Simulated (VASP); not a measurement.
# ZrOs (Pm-3m) in VASP: further runs

The runs below take ZrOs through single point, relaxation of cell and atoms, with PBEsol.

Everything below comes from runs of VASP 6.6.1. Logs are shortened: lines on timing, memory, paths and dates and some standing lists are left out, and cuts for length are marked.

**1. Starting point**

The structure is cubic, space group Pm-3m (No. 221). The conventional cell has a = 3.247 Å, b = 3.247 Å, c = 3.247 Å, α = 90.00°, β = 90.00°, γ = 90.00°. Around Zr (site symmetry m-3m) lie 8 Os at 2.81 Å. Around Os (site symmetry m-3m) lie 8 Zr at 2.81 Å.

**2. Single point, PBEsol**

The input, INCAR:

```
PREC = Accurate
ENCUT = 520
EDIFF = 1E-7
ISMEAR = 0
SIGMA = 0.1
LREAL = False
LASPH = True
NELM = 100
ALGO = Normal
ISIF = 2
LWAVE = False
LCHARG = False
GGA = PS
NBANDS = 17
```

The input, KPOINTS:

```
regular mesh
0
Gamma
  14 14 14
```

The input, POSCAR:

```
ZrOs
1.0
    3.2472928019      0.0000000000      0.0000000000
    0.0000000000      3.2472928019      0.0000000000
    0.0000000000      0.0000000000      3.2472928019
Zr Os
1 1
Direct
    0.5000000000      0.5000000000      0.5000000000
    0.0000000000      0.0000000000      0.0000000000
```

Potentials or basis: VASP PAW PBE potentials, release 64 (Zr_sv, Os).

Command:

```sh
> cat potpaw_PBE.64/Zr_sv/POTCAR potpaw_PBE.64/Os/POTCAR > POTCAR
> mpirun -np 1 vasp_std > vasp.out
```

OUTCAR:

```text
PREC = Accurate
   ENCUT = 520
   EDIFF = 1E-7
   ISMEAR = 0
   LREAL = False
   LASPH = True
   NELM = 100
   ISIF = 2
   GGA = PS

 ion  position               nearest neighbor table
   1  0.500  0.500  0.500-   2 2.81   2 2.81   2 2.81   2 2.81   2 2.81   2 2.81   2 2.81   2 2.81

   2  0.000  0.000  0.000-   1 2.81   1 2.81   1 2.81   1 2.81   1 2.81   1 2.81   1 2.81   1 2.81

  LATTYP: Found a simple cubic cell.
 ALAT       =     3.2472928019

  Lattice vectors:

 A1 = (   3.2472928019,   0.0000000000,   0.0000000000)
 A2 = (   0.0000000000,   3.2472928019,   0.0000000000)
 A3 = (   0.0000000000,   0.0000000000,   3.2472928019)

Analysis of symmetry for initial positions (statically):
=====================================================================
 Subroutine PRICEL returns:
 Original cell was already a primitive cell.

 Routine SETGRP: Setting up the symmetry group for a
 simple cubic supercell.

 Subroutine GETGRP returns: Found 48 space group operations
[... 9 lines left out ...]

 Routine SETGRP: Setting up the symmetry group for a
 simple cubic supercell.

 Subroutine GETGRP returns: Found 48 space group operations
[... 11 lines left out ...]
                                     Primitive cell

  volume of cell :      34.2424

  direct lattice vectors                    reciprocal lattice vectors
     3.247292802  0.000000000  0.000000000     0.307948824  0.000000000  0.000000000
     0.000000000  3.247292802  0.000000000     0.000000000  0.307948824  0.000000000
     0.000000000  0.000000000  3.247292802     0.000000000  0.000000000  0.307948824

  length of vectors
     3.247292802  3.247292802  3.247292802     0.307948824  0.307948824  0.307948824

  position of ions in fractional coordinates (direct lattice)
     0.500000000  0.500000000  0.500000000
     0.000000000  0.000000000  0.000000000

  ion indices of the primitive-cell ions
   primitive index   ion index
                 1           1
                 2           2

----------------------------------------------------------------------------------------

 KPOINTS: regular mesh

Automatic generation of k-mesh.
 Grid dimensions read from file:
 generate k-points for:   14   14   14

 Generating k-lattice:

  Cartesian coordinates                     Fractional coordinates (reciprocal lattice)
     0.021996345  0.000000000  0.000000000     0.071428571  0.000000000  0.000000000
     0.000000000  0.021996345  0.000000000     0.000000000  0.071428571  0.000000000
     0.000000000  0.000000000  0.021996345     0.000000000  0.000000000  0.071428571

  Length of vectors
     0.021996345  0.021996345  0.021996345

  Shift w.r.t. Gamma in fractional coordinates (k-lattice)
     0.000000000  0.000000000  0.000000000

 Subroutine IBZKPT returns following result:
 ===========================================

 Found    120 irreducible k-points:

 Following reciprocal coordinates:
            Coordinates               Weight
  0.000000  0.000000  0.000000      1.000000
  0.071429  0.000000  0.000000      6.000000
  0.142857  0.000000  0.000000      6.000000
  0.214286  0.000000  0.000000      6.000000
  0.285714  0.000000  0.000000      6.000000
  0.357143  0.000000  0.000000      6.000000
[... 16 lines left out ...]
  0.285714  0.214286  0.000000     24.000000
  0.357143  0.214286  0.000000     24.000000
 [... further k-points ...]
   k-points           NKPTS =    120   k-points in BZ     NKDIM =    120   number of bands    NBANDS=     17
   number of dos      NEDOS =    301   number of ions     NIONS =      2
   total plane-waves  NPLWV =  13824
   dimension x,y,z NGX =    24 NGY =   24 NGZ =   24
   dimension x,y,z NGXF=    48 NGYF=   48 NGZF=   48
   ions per type =               1   1
   NGX,Y,Z   is equivalent  to a cutoff of  12.29, 12.29, 12.29 a.u.
   NGXF,Y,Z  is equivalent  to a cutoff of  24.57, 24.57, 24.57 a.u.
 SYSTEM =  unknown system
   PREC   = accura    normal or accurate (medium, high low for compatibility)
   ISTART =      0    job   : 0-new  1-cont  2-samecut
   ICHARG =      2    charge: 1-file 2-atom 10-const
   ISPIN  =      1    spin polarized calculation?
   LNONCOLLINEAR =      F non collinear calculations
   LSORBIT =      F    spin-orbit coupling
   LASPH  =      T    aspherical Exc in radial PAW
   ENCUT  =  520.0 eV  38.22 Ry    6.18 a.u.   6.04  6.04  6.04*2*pi/ulx,y,z
   NELM   =    100;   NELMIN=  2; NELMDL= -5     # of ELM steps
   EDIFF  = 0.1E-06   stopping-criterion for ELM
   LREAL  =      F    real-space projection
   EDIFFG = 0.1E-05   stopping-criterion for IOM
   NSW    =      0    number of steps for IOM
   IBRION =     -1    ionic relax: 0-MD 1-quasi-New 2-CG
   NFREE  =      0    steps in history (QN), initial steepest desc. (CG)
   ISIF   =      2    stress and relaxation
   ISYM   =      2    0-nonsym 1-usesym 2-fastsym
   POTIM  = 0.5000    time-step for ionic-motion
   TEBEG  =    0.0;   TEEND  =   0.0 temperature during run
   PSTRESS=    0.0 pullay stress
   NELECT =      20.0000    total number of electrons
   NUPDOWN=      -1.0000    fix difference up-down
   EMIN   =  10.00;   EMAX   =-10.00  energy-range for DOS
   EFERMI =   0.00;   METHOD = LEGACY
   ISMEAR =     0;   SIGMA  =   0.10  broadening in eV -4-tet -1-fermi 0-gaus
   EFERMI_NEDOS =   21; number of points for ismear=-14 and -15
   IALGO  =     38    algorithm
   IMIX   =      4    mixing-type and parameters
     AMIX     =   0.40;   BMIX     =  1.00
     AMIX_MAG =   1.60;   BMIX_MAG =  1.00
  volume/ion in A,a.u.               =      17.12       115.54
  Fermi-wavevector in a.u.,A,eV,Ry     =   1.368454  2.586002 25.479154  1.872665
  Thomas-Fermi vector in A             =   2.494416
   LORBIT       =      0    0 simple, 1 ext, 2 COOP (PROOUT), +10 PAW based schemes
   GGA     = PS    functional components
   LHFCALC =     F    Hartree Fock is set to
   AEXX    =    0.0000 exact exchange contribution
   IVDW    =     0    specifies the selected vdW correction
   LEPSILON=     F    determine dielectric tensor
   LRPA    =     F    only Hartree local field effects (RPA)
 non-spin polarized calculation
 Gauss-broadening in eV      SIGMA  =   0.10
  energy-cutoff  :      520.00
  volume of cell :       34.24
 maximum number of plane-waves:       942
   NGX = 13   NGY = 13   NGZ = 13

 number of electron      20.0000000 magnetization

 Free energy of the ion-electron system (eV)
  ---------------------------------------------------
  ext. energy  EPLUGINS =         0.00000000
  ---------------------------------------------------
  free energy    TOTEN  =       -22.42144905 eV

  energy without entropy =      -22.42011639  energy(sigma->0) =      -22.42078272

 E-fermi :   9.8360     XC(G=0): -12.8401

 val. band max:        9.8147042294   @ k =   0.5000   0.1429   0.0000
 cond. band min:       9.8817159967   @ k =   0.4286   0.1429   0.0000
 fundamental gap:      0.0670117673
 Fermi energy:         9.8359538139

 k-point     1 :       0.0000    0.0000    0.0000
  band No.  band energies     occupation
      1     -38.7384      2.00000
      2     -16.6240      2.00000
      3     -16.6240      2.00000
      4     -16.6240      2.00000
      5       1.8167      2.00000
      6       4.5716      2.00000
[... 9 lines left out ...]
     16      18.0532      0.00000
     17      18.0532      0.00000

 k-point     2 :       0.0714    0.0000    0.0000
  band No.  band energies     occupation
      1     -38.7359      2.00000
      2     -16.6529      2.00000
      3     -16.6230      2.00000
      4     -16.6230      2.00000
      5       1.9313      2.00000
      6       4.6247      2.00000
[... 9 lines left out ...]
     16      17.6949      0.00000
     17      18.6671      0.00000

 k-point     3 :       0.1429    0.0000    0.0000
  band No.  band energies     occupation
      1     -38.7290      2.00000
      2     -16.7330      2.00000
      3     -16.6203      2.00000
      4     -16.6203      2.00000
      5       2.2659      2.00000
      6       4.7819      2.00000
[... 9 lines left out ...]
     16      16.8379      0.00000
     17      19.9471      0.00000

 k-point     4 :       0.2143    0.0000    0.0000
  band No.  band energies     occupation
      1     -38.7190      2.00000
      2     -16.8466      2.00000
      3     -16.6163      2.00000
      4     -16.6163      2.00000
      5       2.7933      2.00000
      6       5.0368      2.00000
[... 9 lines left out ...]
     16      15.8897      0.00000
     17      21.4599      0.00000

 k-point     5 :       0.2857    0.0000    0.0000
  band No.  band energies     occupation
      1     -38.7078      2.00000
      2     -16.9701      2.00000
      3     -16.6119      2.00000
      4     -16.6119      2.00000
      5       3.4660      2.00000
      6       5.3748      2.00000
[... 9 lines left out ...]
     16      15.2739      0.00000
     17      23.0833      0.00000

 k-point     6 :       0.3571    0.0000    0.0000
  band No.  band energies     occupation
      1     -38.6978      2.00000
      2     -17.0790      2.00000
      3     -16.6079      2.00000
      4     -16.6079      2.00000
      5       4.2068      2.00000
      6       5.7637      2.00000
[... 9 lines left out ...]
     16      15.2374      0.00000
     17      24.7603      0.00000
[... 281 lines left out ...]
 k-point    21 :       0.5000    0.1429    0.0000
  band No.  band energies     occupation
      1     -38.6814      2.00000
      2     -17.1559      2.00000
      3     -16.6915      2.00000
      4     -16.5927      2.00000
      5       5.0739      2.00000
      6       6.0256      2.00000
[... 9 lines left out ...]
     16      15.6628      0.00000
     17      22.8355      0.00000

 k-point    22 :       0.2143    0.2143    0.0000
  band No.  band energies     occupation
      1     -38.7016      2.00000
      2     -16.8465      2.00000
      3     -16.7972      2.00000
      4     -16.6024      2.00000
      5       3.5163      2.00000
      6       5.4017      2.00000
[... 9 lines left out ...]
     16      17.3530      0.00000
     17      19.6974      0.00000

 k-point    23 :       0.2857    0.2143    0.0000
  band No.  band energies     occupation
      1     -38.6916      2.00000
      2     -16.9407      2.00000
      3     -16.8032      2.00000
      4     -16.5944      2.00000
      5       3.9544      2.00000
      6       5.5552      2.00000
[... 9 lines left out ...]
     16      16.6824      0.00000
     17      20.3422      0.00000

 k-point    24 :       0.3571    0.2143    0.0000
  band No.  band energies     occupation
      1     -38.6826      2.00000
      2     -17.0389      2.00000
      3     -16.7935      2.00000
      4     -16.5872      2.00000
      5       4.3723      2.00000
      6       5.6653      2.00000
[... 9 lines left out ...]
     16      15.9777      0.00000
     17      21.2117      0.00000

 [... further k-points ...]
[... 5 lines left out ...]
  --------------------------------------------------------------------------------------
  -------------------------------------------------------------------------------------
  Total        0.0253931      0.0253931      0.0253931      0.0000000      0.0000000     -0.0000000
  in kB        1.1881257      1.1881257      1.1881257      0.0000000      0.0000000     -0.0000000
  external PRESSURE =       1.1881257 kB  Pullay stress =       0.0000000 kB

 VOLUME and BASIS-vectors are now :
 -----------------------------------------------------------------------------
  energy-cutoff  :      520.00
  volume of cell :       34.24
      direct lattice vectors                 reciprocal lattice vectors
     3.247292802  0.000000000  0.000000000     0.307948824  0.000000000  0.000000000
     0.000000000  3.247292802  0.000000000     0.000000000  0.307948824  0.000000000
     0.000000000  0.000000000  3.247292802     0.000000000  0.000000000  0.307948824

 POSITION                                       TOTAL-FORCE (eV/Angst)
 -----------------------------------------------------------------------------------
      1.62365      1.62365      1.62365         0.000000      0.000000      0.000000
      0.00000      0.00000      0.00000         0.000000      0.000000      0.000000
 -----------------------------------------------------------------------------------
    total drift:                                0.000000     -0.000000     -0.000000

  FREE ENERGIE OF THE ION-ELECTRON SYSTEM (eV)
  ---------------------------------------------------
  free  energy   TOTEN  =       -22.4214490516 eV

  energy  without entropy=      -22.4201163901  energy(sigma->0) =      -22.42078272
```

It took 34 s on 1 thread of Intel Xeon Platinum 8259CL at 2.50GHz (Skylake/Cascade Lake), shared host; peak memory 0.2 GiB.

Results:

```yaml
Free_energy: -22.4214 eV
Pressure: 0.1 GPa
Band_gap_on_the_k_mesh: none (metal or under the smearing width)
```

Caveat: the PAW data sets were made with another functional, which shifts forces and pressure a little. The run has no spin-orbit coupling, so splittings on Os are missing.

**3. Relaxation of cell and atoms, PBEsol**

This run uses another cell than the first one, of 17.37 Å³/atom, 1.015 times its volume.

The input, INCAR:

```
PREC = Accurate
ENCUT = 600
EDIFF = 1E-6
ISMEAR = 0
SIGMA = 0.1
LREAL = False
LASPH = True
NELM = 100
ALGO = Normal
ISIF = 3
LWAVE = False
LCHARG = False
GGA = PS
IBRION = 2
NSW = 100
EDIFFG = -0.005
```

KPOINTS is that of step 2.

The input, POSCAR:

```
ZrOs
1.0
    3.2630000000      0.0000000000      0.0000000000
    0.0000000000      3.2630000000      0.0000000000
    0.0000000000      0.0000000000      3.2630000000
Zr Os
1 1
Direct
    0.5000000000      0.5000000000      0.5000000000
    0.0000000000      0.0000000000      0.0000000000
```

Potentials or basis: VASP PAW PBE potentials, release 64 (Zr_sv, Os).

Command:

```sh
> cat potpaw_PBE.64/Zr_sv/POTCAR potpaw_PBE.64/Os/POTCAR > POTCAR
> mpirun -np 1 vasp_std > vasp.out
```

It took 2.2 min on 1 thread of Intel Xeon Platinum 8259CL at 2.50GHz (Skylake/Cascade Lake), shared host; peak memory 0.24 GiB.

It converged, with:

* Free energy: -22.4223 eV
* Relaxed volume: 17.14 Å³/atom
* Relaxed cell: a = 3.248 Å, b = 3.248 Å, c = 3.248 Å, α = 90.00°, β = 90.00°, γ = 90.00°
* Space group after relaxing (to 0.05 Å): Pm-3m (No. 221)
* Energy gained by relaxing: 2.3 meV/atom
* Ionic steps: 3
* Pressure after relaxing: 0.0 GPa
* Band gap on the k mesh: none (metal or under the smearing width)

Step by step:
```csv
step,energy change (eV),largest force (eV/Å),pressure (GPa),volume (Å³)
1,0.0000,0.0000,-3.08,34.74
2,0.0264,0.0000,8.70,33.09
3,-0.0046,0.0000,-0.03,34.27
```

Final structure:
```yaml
crystal:
  lattice:
    - [3.24827, 0.00000, 0.00000]
    - [0.00000, 3.24827, 0.00000]
    - [0.00000, 0.00000, 3.24827]
  atoms:
    - { symbol: Zr, position: [0.50000, 0.50000, 0.50000] }
    - { symbol: Os, position: [0.00000, 0.00000, 0.00000] }
```

Levels at points of the mesh, in eV from the Fermi level:
```csv
k point,band 7,band 8,band 9,band 10,band 11,band 12,band 13,band 14
"(0.00, 0.00, 0.00)",-5.26,-1.57,-1.57,-1.57,2.20,2.20,5.34,5.34
"(0.50, 0.00, 0.00)",-3.52,-1.65,-1.65,-1.13,-0.66,1.02,1.02,1.10
"(0.50, 0.50, 0.00)",-3.33,-3.33,0.55,0.63,1.29,1.29,2.89,5.20
"(0.50, 0.50, 0.50)",-2.87,-2.15,-2.15,-2.15,0.65,0.65,3.99,5.39
```

Caveat: the PAW data sets were made with another functional, which shifts forces and pressure a little. Spin-orbit coupling is left out, which matters for the levels of Os.
